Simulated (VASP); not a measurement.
# Si14GeC16 (a cell with a defect) in VASP: settings compared

Aim: see how the results for Si14GeC16 (a cell with a defect) move with the level of theory and the settings. Levels: LDA, r2SCAN. Tasks: single point.

Everything below comes from runs of VASP 6.6.1. Logs are shortened: lines on timing, memory, paths and dates and some standing lists are left out, and cuts for length are marked.

## 1. The cell of the first run

The cell holds a defect, 31 atoms: a = 6.188 Å, b = 6.188 Å, c = 10.129 Å, α = 90.00°, β = 90.00°, γ = 120.00°.

## 2. Single point, LDA

INCAR reads:

```
PREC = Accurate ; ENCUT = 520
EDIFF = 1E-6 ; ISMEAR = -1
SIGMA = 0.01 ; LREAL = Auto
LASPH = T ; NELM = 120
ALGO = Normal ; ISIF = 2
LWAVE = F ; LCHARG = F
GGA = CA ; NBANDS = 88
NELECT = 136.0 ; GGA_COMPAT = F
```

KPOINTS reads:

```
Automatic mesh
0
Gamma
  1 1 1
  0.25 0.25 0.25
```

POSCAR reads:

```
Si14GeC16
1.0
    6.1879230300      0.0000000600      0.0000000000
   -3.0939615600      5.3588985100      0.0000000000
    0.0000000000      0.0000000000     10.1287833600
Si Ge C
14 1 16
Direct
    0.3360655700      0.1666670200      0.9383640700
    0.0010471700      0.0087703700      0.1898815300
    0.3334198800      0.6644734000      0.9373611700
    0.1785357400      0.8450077400      0.4320246100
    0.0002684500      0.5048028400      0.6853935300
    0.0003859900      0.4965670600      0.1912151500
    0.8376099700      0.1689454200      0.9373650000
    0.6553150200      0.3332509000      0.4365037000
    0.5038869800      0.0002703300      0.6857246900
    0.5007734900     -0.0002664000      0.1877348500
    0.8323904900      0.6652414200      0.9387151700
    0.6677939300      0.8210366800      0.4384999600
    0.5002093400      0.4967678100      0.6821462900
    0.4851836800      0.4938474900      0.1912174500
    0.0070602100      0.0002823600      0.6820912900
    0.3483196200      0.1710330000      0.7531755100
    0.1576476000      0.3330290700      0.2424573900
    0.0015292500     -0.0167512800      0.4945688800
   -0.0001758600     -0.0015836200     -0.0006450100
    0.3353978700      0.6654287800      0.7494065200
    0.1669001700      0.8367465300      0.2460808900
   -0.0196499500      0.5306394800      0.5027596600
   -0.0005028400      0.5024397900      0.0006782000
    0.8351342600      0.1722063600      0.7498988700
    0.6616137400      0.3339434400      0.2488007400
    0.5082242500     -0.0002345700      0.5003019500
    0.5025490700      0.0000210800      0.0004421000
    0.8269031600      0.6565391000      0.7558874400
    0.6626752300      0.8312011400      0.2487903300
    0.5035096900      0.4965689300      0.5044604200
    0.5003156400      0.4998556400      0.0016121800
```

Potentials or basis: VASP PAW LDA potentials, release 64 (Si, Ge_d, C).

Started as:

```console
cat potpaw_LDA.64/Si/POTCAR potpaw_LDA.64/Ge_d/POTCAR potpaw_LDA.64/C/POTCAR > POTCAR
mpirun -np 1 vasp_std > vasp.out
```

OUTCAR:

```text
PREC = Accurate
   ENCUT = 520
   EDIFF = 1E-6
   ISMEAR = -1
   LREAL = Auto
   LASPH = T
   NELM = 120
   ISIF = 2
   GGA = CA
   NELECT = 136.0

 ion  position               nearest neighbor table
   1  0.336  0.167  0.938-  16 1.88  27 1.89  31 1.90  19 1.90  11 3.08  10 3.09   3 3.09   7 3.09
                             7 3.10   3 3.10  14 3.11  11 3.11   2 3.12   9 3.12  13 3.14
   2  0.001  0.009  0.190-  17 1.82  21 1.90  29 1.91  19 1.93  14 3.00   6 3.02   4 3.06  10 3.07
                            12 3.09   7 3.09   1 3.12  10 3.12  11 3.14
   3  0.333  0.664  0.937-  31 1.89  23 1.90  20 1.90  27 1.91   7 3.07  11 3.09   1 3.09  14 3.10
                             1 3.10  11 3.10  10 3.11   5 3.11   9 3.12   7 3.12   6 3.13  13 3.15
   4  0.179  0.845  0.432-  18 1.81  22 1.85  21 1.88  26 1.90   8 2.99  10 3.02   2 3.06   6 3.07
                            12 3.09  12 3.11   9 3.11   5 3.15
   5  0.000  0.505  0.685-  22 1.87  28 1.88  24 1.90  20 1.91  13 3.07   9 3.09   9 3.10  11 3.11
                             3 3.11  13 3.12   7 3.12   8 3.13   4 3.15
   6  0.000  0.497  0.191-  17 1.80  21 1.91  25 1.91  23 1.93  14 3.01   2 3.02   4 3.07  10 3.08
                             8 3.10  10 3.11   7 3.11  11 3.13   3 3.13
   7  0.838  0.169  0.937-  19 1.89  23 1.90  24 1.90  27 1.91   3 3.07  11 3.09   2 3.09   1 3.09
                             1 3.10  11 3.10  10 3.11   6 3.11   9 3.11   3 3.12   5 3.12
   8  0.655  0.333  0.437-  30 1.82  22 1.88  25 1.90  26 1.90  12 2.98   4 2.99  13 3.02  14 3.05
                            10 3.09   9 3.09   6 3.10   5 3.13
   9  0.504  0.000  0.686-  16 1.88  26 1.88  24 1.89  20 1.91  13 3.08   5 3.09   8 3.09   5 3.10
                            13 3.10   4 3.11  12 3.11   7 3.11   3 3.12   1 3.12
  10  0.501  1.000  0.188-  29 1.88  21 1.88  25 1.90  27 1.90   4 3.02   2 3.07   6 3.08  14 3.08
                             1 3.09   8 3.09   6 3.11  14 3.11   3 3.11   7 3.11   2 3.12  12 3.14
  11  0.832  0.665  0.939-  28 1.85  23 1.88  19 1.89  31 1.89   1 3.08   3 3.09   7 3.09   7 3.10
                             3 3.10   1 3.11   5 3.11   6 3.13   2 3.14
  12  0.668  0.821  0.438-  30 1.86  18 1.88  26 1.92  29 1.92   8 2.98  13 3.02  14 3.06   4 3.09
                             2 3.09   4 3.11   9 3.11  10 3.14
  13  0.500  0.497  0.682-  30 1.80  16 1.89  28 1.90  20 1.91   8 3.02  12 3.02   5 3.07   9 3.08
                             9 3.10   5 3.12   1 3.14   3 3.15
  14  0.485  0.494  0.191-  17 1.83  25 1.90  29 1.90  31 1.92   2 3.00   6 3.01   8 3.05  12 3.06
                            10 3.08   3 3.10   1 3.11  10 3.11
  15  0.007  0.000  0.682-  18 1.90  16 1.97  24 1.97  28 1.99
  16  0.348  0.171  0.753-   1 1.88   9 1.88  13 1.89  15 1.97
  17  0.158  0.333  0.242-   6 1.80   2 1.82  14 1.83
  18  0.002  0.983  0.495-   4 1.81  12 1.88  15 1.90
  19  1.000  0.998  0.999-  11 1.89   7 1.89   1 1.90   2 1.93
  20  0.335  0.665  0.749-   3 1.90   9 1.91   5 1.91  13 1.91
  21  0.167  0.837  0.246-  10 1.88   4 1.88   2 1.90   6 1.91
  22  0.980  0.531  0.503-   4 1.85   5 1.87   8 1.88
  23  0.999  0.502  0.001-  11 1.88   7 1.90   3 1.90   6 1.93
  24  0.835  0.172  0.750-   9 1.89   5 1.90   7 1.90  15 1.97
  25  0.662  0.334  0.249-  14 1.90  10 1.90   8 1.90   6 1.91
  26  0.508  1.000  0.500-   9 1.88   4 1.90   8 1.90  12 1.92
  27  0.503  0.000  0.000-   1 1.89  10 1.90   7 1.91   3 1.91
  28  0.827  0.657  0.756-  11 1.85   5 1.88  13 1.90  15 1.99
  29  0.663  0.831  0.249-  10 1.88  14 1.90   2 1.91  12 1.92
[... 200 lines left out ...]
  Fermi-wavevector in a.u.,A,eV,Ry     =   1.211142  2.288727 19.957924  1.466866
  Thomas-Fermi vector in A             =   2.346667
   LORBIT       =      0    0 simple, 1 ext, 2 COOP (PROOUT), +10 PAW based schemes
   GGA     = CA    functional components
   LHFCALC =     F    Hartree Fock is set to
   AEXX    =    0.0000 exact exchange contribution
   IVDW    =     0    specifies the selected vdW correction
   LEPSILON=     F    determine dielectric tensor
   LRPA    =     F    only Hartree local field effects (RPA)
 non-spin polarized calculation
  energy-cutoff  :      520.00
  volume of cell :      335.88
 maximum number of plane-waves:      9024
 NGX is ok and might be reduce to    48
   NGX = 23   NGY = 23   NGZ = 37

 number of electron     135.9999999 magnetization

 Free energy of the ion-electron system (eV)
  ---------------------------------------------------
  ext. energy  EPLUGINS =         0.00000000
  ---------------------------------------------------
  free energy    TOTEN  =      -239.09991596 eV

  energy without entropy =     -239.09988698  energy(sigma->0) =     -239.09990147

 E-fermi :   8.4964     XC(G=0): -11.4491

 val. band max:        8.4166525400   @ k =  -0.2500   0.5000   0.2500
 cond. band min:       8.5790315072   @ k =  -0.2500   0.5000   0.2500
 fundamental gap:      0.1623789672
 Fermi energy:         8.4964456087

 k-point     1 :       0.2500    0.2500    0.2500
  band No.  band energies     occupation
      1     -16.6534      2.00000
      2     -16.6448      2.00000
      3     -16.6219      2.00000
      4     -16.5700      2.00000
      5     -16.5608      2.00000
      6      -7.2506      2.00000
[... 487 lines left out ...]
     79      12.6769      0.00000
     80      12.8686      0.00000
 [bands above 80 left out]

------------------------ aborting loop because EDIFF is reached ----------------------------------------

  FORCE on cell =-STRESS in cart. coord.  units (eV):
  Direction    XX          YY          ZZ          XY          YZ          ZX
  --------------------------------------------------------------------------------------
  -------------------------------------------------------------------------------------
  Total        5.9884152      3.8158637     20.2977843     -1.4342417      1.5091408      0.6756413
  in kB       28.5656931     18.2022768     96.8236599     -6.8415610      7.1988416      3.2229166
  external PRESSURE =      47.8638766 kB  Pullay stress =       0.0000000 kB

 VOLUME and BASIS-vectors are now :
 -----------------------------------------------------------------------------
  energy-cutoff  :      520.00
  volume of cell :      335.88
      direct lattice vectors                 reciprocal lattice vectors
     6.187923030  0.000000060  0.000000000     0.161605112  0.093302757  0.000000000
    -3.093961560  5.358898510  0.000000000    -0.000000002  0.186605511  0.000000000
     0.000000000  0.000000000 10.128783360     0.000000000  0.000000000  0.098728541

 POSITION                                       TOTAL-FORCE (eV/Angst)
 -----------------------------------------------------------------------------------
      1.56389      0.89315      9.50449        -0.099356      0.086614      0.068040
     -0.02066      0.04700      1.92327        -0.055222      0.041948      0.081972
      0.00732      3.56085      9.49433        -0.053611      0.071007     -0.056742
     -1.50966      4.52831      4.37588         0.088107     -0.621727      0.160277
     -1.56018      2.70519      6.94220         0.106259     -0.041594     -0.463436
     -1.53397      2.66105      1.93678        -0.163991      0.135247     -0.063528
[... 23 lines left out ...]
      1.57931      2.66106      5.10957        -0.076271      0.374965      0.014159
      1.54938      2.67868      0.01633         0.027587     -0.017598      0.022709
 -----------------------------------------------------------------------------------
    total drift:                                0.004282      0.003152      0.010527

  FREE ENERGIE OF THE ION-ELECTRON SYSTEM (eV)
  ---------------------------------------------------
  free  energy   TOTEN  =      -239.0999159594 eV

  energy  without entropy=     -239.0998869840  energy(sigma->0) =     -239.09990147
```

stdout:

```text
POSCAR found type information on POSCAR SiGeC
 POSCAR found :  3 types and      31 ions
 scaLAPACK will be used
 LDA part: xc-table for (Slater(with rela. corr.)+CA(PZ))
 , standard interpolation
 POSCAR, INCAR and KPOINTS ok, starting setup
 FFT: planning ... GRIDC
 FFT: planning ... GRID_SOFT
 FFT: planning ... GRID
 WAVECAR not read
 entering main loop
 the old and the new charge density differ
 old charge density:   134.00000 new  136.00000
    0.346E+01
```

Wall time 3.8 min (1 thread of Intel Xeon Platinum 8375C at 2.90GHz (Ice Lake), shared host); peak memory 0.4 GiB.

Results:

```yaml
Free_energy: -239.0999 eV
Largest_force: 0.666 eV/Å
```

Forces in eV/Å, atoms in the order of the input:
```
Si  -0.099  0.087  0.068
Si  -0.055  0.042  0.082
Si  -0.054  0.071 -0.057
Si   0.088 -0.622  0.160
Si   0.106 -0.042 -0.463
Si  -0.164  0.135 -0.064
Si  -0.131  0.046 -0.065
Si   0.628  0.189  0.120
Si   0.147 -0.049 -0.033
Si  -0.174  0.104 -0.020
Si  -0.140  0.020 -0.011
Si  -0.231  0.239 -0.254
Si   0.001  0.092  0.223
Si  -0.092  0.038 -0.017
Ge  -0.073 -0.023  0.125
C   -0.192 -0.100 -0.164
C    0.343 -0.208 -0.183
C   -0.275 -0.279  0.094
C    0.042 -0.039 -0.019
C   -0.129  0.116  0.130
C    0.176 -0.083 -0.047
C    0.182 -0.004  0.170
C    0.044 -0.097  0.024
C   -0.145  0.030  0.024
C    0.084 -0.136 -0.057
C   -0.154  0.053  0.066
C    0.075 -0.053  0.003
C    0.014  0.234 -0.010
C    0.226 -0.121  0.137
C   -0.076  0.375  0.014
C    0.028 -0.018  0.023
```

Caveat: the k points lie up to 1.17 Å⁻¹ apart; the cell carries a net charge on a neutralising background, which shifts energy and pressure; the cell is charged against a uniform background, so pressure and absolute levels hang on convention.

## 3. Single point, r2SCAN

POSCAR is that of step 2.

INCAR.step1 reads:

```
SYSTEM = Si14GeC16
ALGO = Normal ; EDIFF = 1E-5
ENCUT = 580 ; GGA = PE
GGA_COMPAT = .FALSE. ; ISMEAR = -1
LASPH = .TRUE. ; LCHARG = .FALSE.
LREAL = Auto ; LWAVE = .TRUE.
NBANDS = 88 ; NELECT = 136.0
NELM = 120 ; PREC = Accurate
SIGMA = 0.01
```

INCAR.step2 reads:

```
SYSTEM = Si14GeC16
ALGO = Normal ; EDIFF = 1E-6
ENCUT = 580 ; GGA_COMPAT = .FALSE.
ISIF = 2 ; ISMEAR = -1
ISTART = 1 ; LASPH = .TRUE.
LCHARG = .TRUE. ; LELF = .TRUE.
LMIXTAU = .TRUE. ; LREAL = Auto
LVHAR = .TRUE. ; LWAVE = .FALSE.
METAGGA = R2SCAN ; NBANDS = 88
NELECT = 136.0 ; NELM = 120
PREC = Accurate ; SIGMA = 0.01
```

KPOINTS is that of step 2.

Potentials or basis: VASP PAW PBE potentials, release 64 (Si, Ge_d, C).

Started as:

```console
cat potpaw_PBE.64/Si/POTCAR potpaw_PBE.64/Ge_d/POTCAR potpaw_PBE.64/C/POTCAR > POTCAR
cp INCAR.step1 INCAR
mpirun -np 1 vasp_std > vasp.out
cp INCAR.step2 INCAR
mpirun -np 1 vasp_std > vasp.out
```

It took 15 min on 1 thread of Intel Xeon Platinum 8375C at 2.90GHz (Ice Lake), shared host; peak memory 0.58 GiB.

Results (log left out):

- Free energy: -285.2634 eV
- Largest force: 0.648 eV/Å

Forces on the atoms (eV/Å):
```
Si  -0.109  0.096  0.058
Si  -0.064  0.149  0.104
Si  -0.057  0.062 -0.048
Si   0.080 -0.625  0.152
Si   0.117 -0.048 -0.414
Si  -0.067  0.082 -0.049
Si  -0.122  0.057 -0.063
Si   0.572  0.212  0.123
Si   0.145 -0.043 -0.026
Si  -0.179  0.103 -0.004
Si  -0.137  0.016 -0.019
Si  -0.263  0.203 -0.270
Si  -0.001  0.085  0.156
Si  -0.181  0.002  0.009
Ge  -0.070 -0.007  0.144
C   -0.162 -0.087 -0.156
C    0.341 -0.202 -0.191
C   -0.236 -0.326  0.063
C    0.048 -0.064 -0.047
C   -0.142  0.122  0.120
C    0.186 -0.087 -0.023
C    0.259  0.019  0.163
C    0.024 -0.088 -0.008
C   -0.201  0.069  0.014
C    0.084 -0.141 -0.046
C   -0.161  0.063  0.070
C    0.080 -0.054  0.000
C    0.028  0.203 -0.007
C    0.232 -0.129  0.142
C   -0.093  0.374  0.054
C    0.050 -0.013 -0.002
```

Levels at points of the mesh, in eV from the Fermi level:
| k point | band 66 | band 67 | band 68 | band 69 | band 70 | band 71 |
| --- | --- | --- | --- | --- | --- | --- |
| (0.25, 0.25, 0.25) | -1.87 | -1.19 | -0.22 | 0.28 | 2.71 | 2.96 |

Caveat: the k points lie up to 1.17 Å⁻¹ apart; the cell carries a net charge on a neutralising background, which shifts energy and pressure; the cell is charged against a uniform background, so pressure and absolute levels hang on convention; the PAW data sets were made with another functional, which shifts forces and pressure a little.
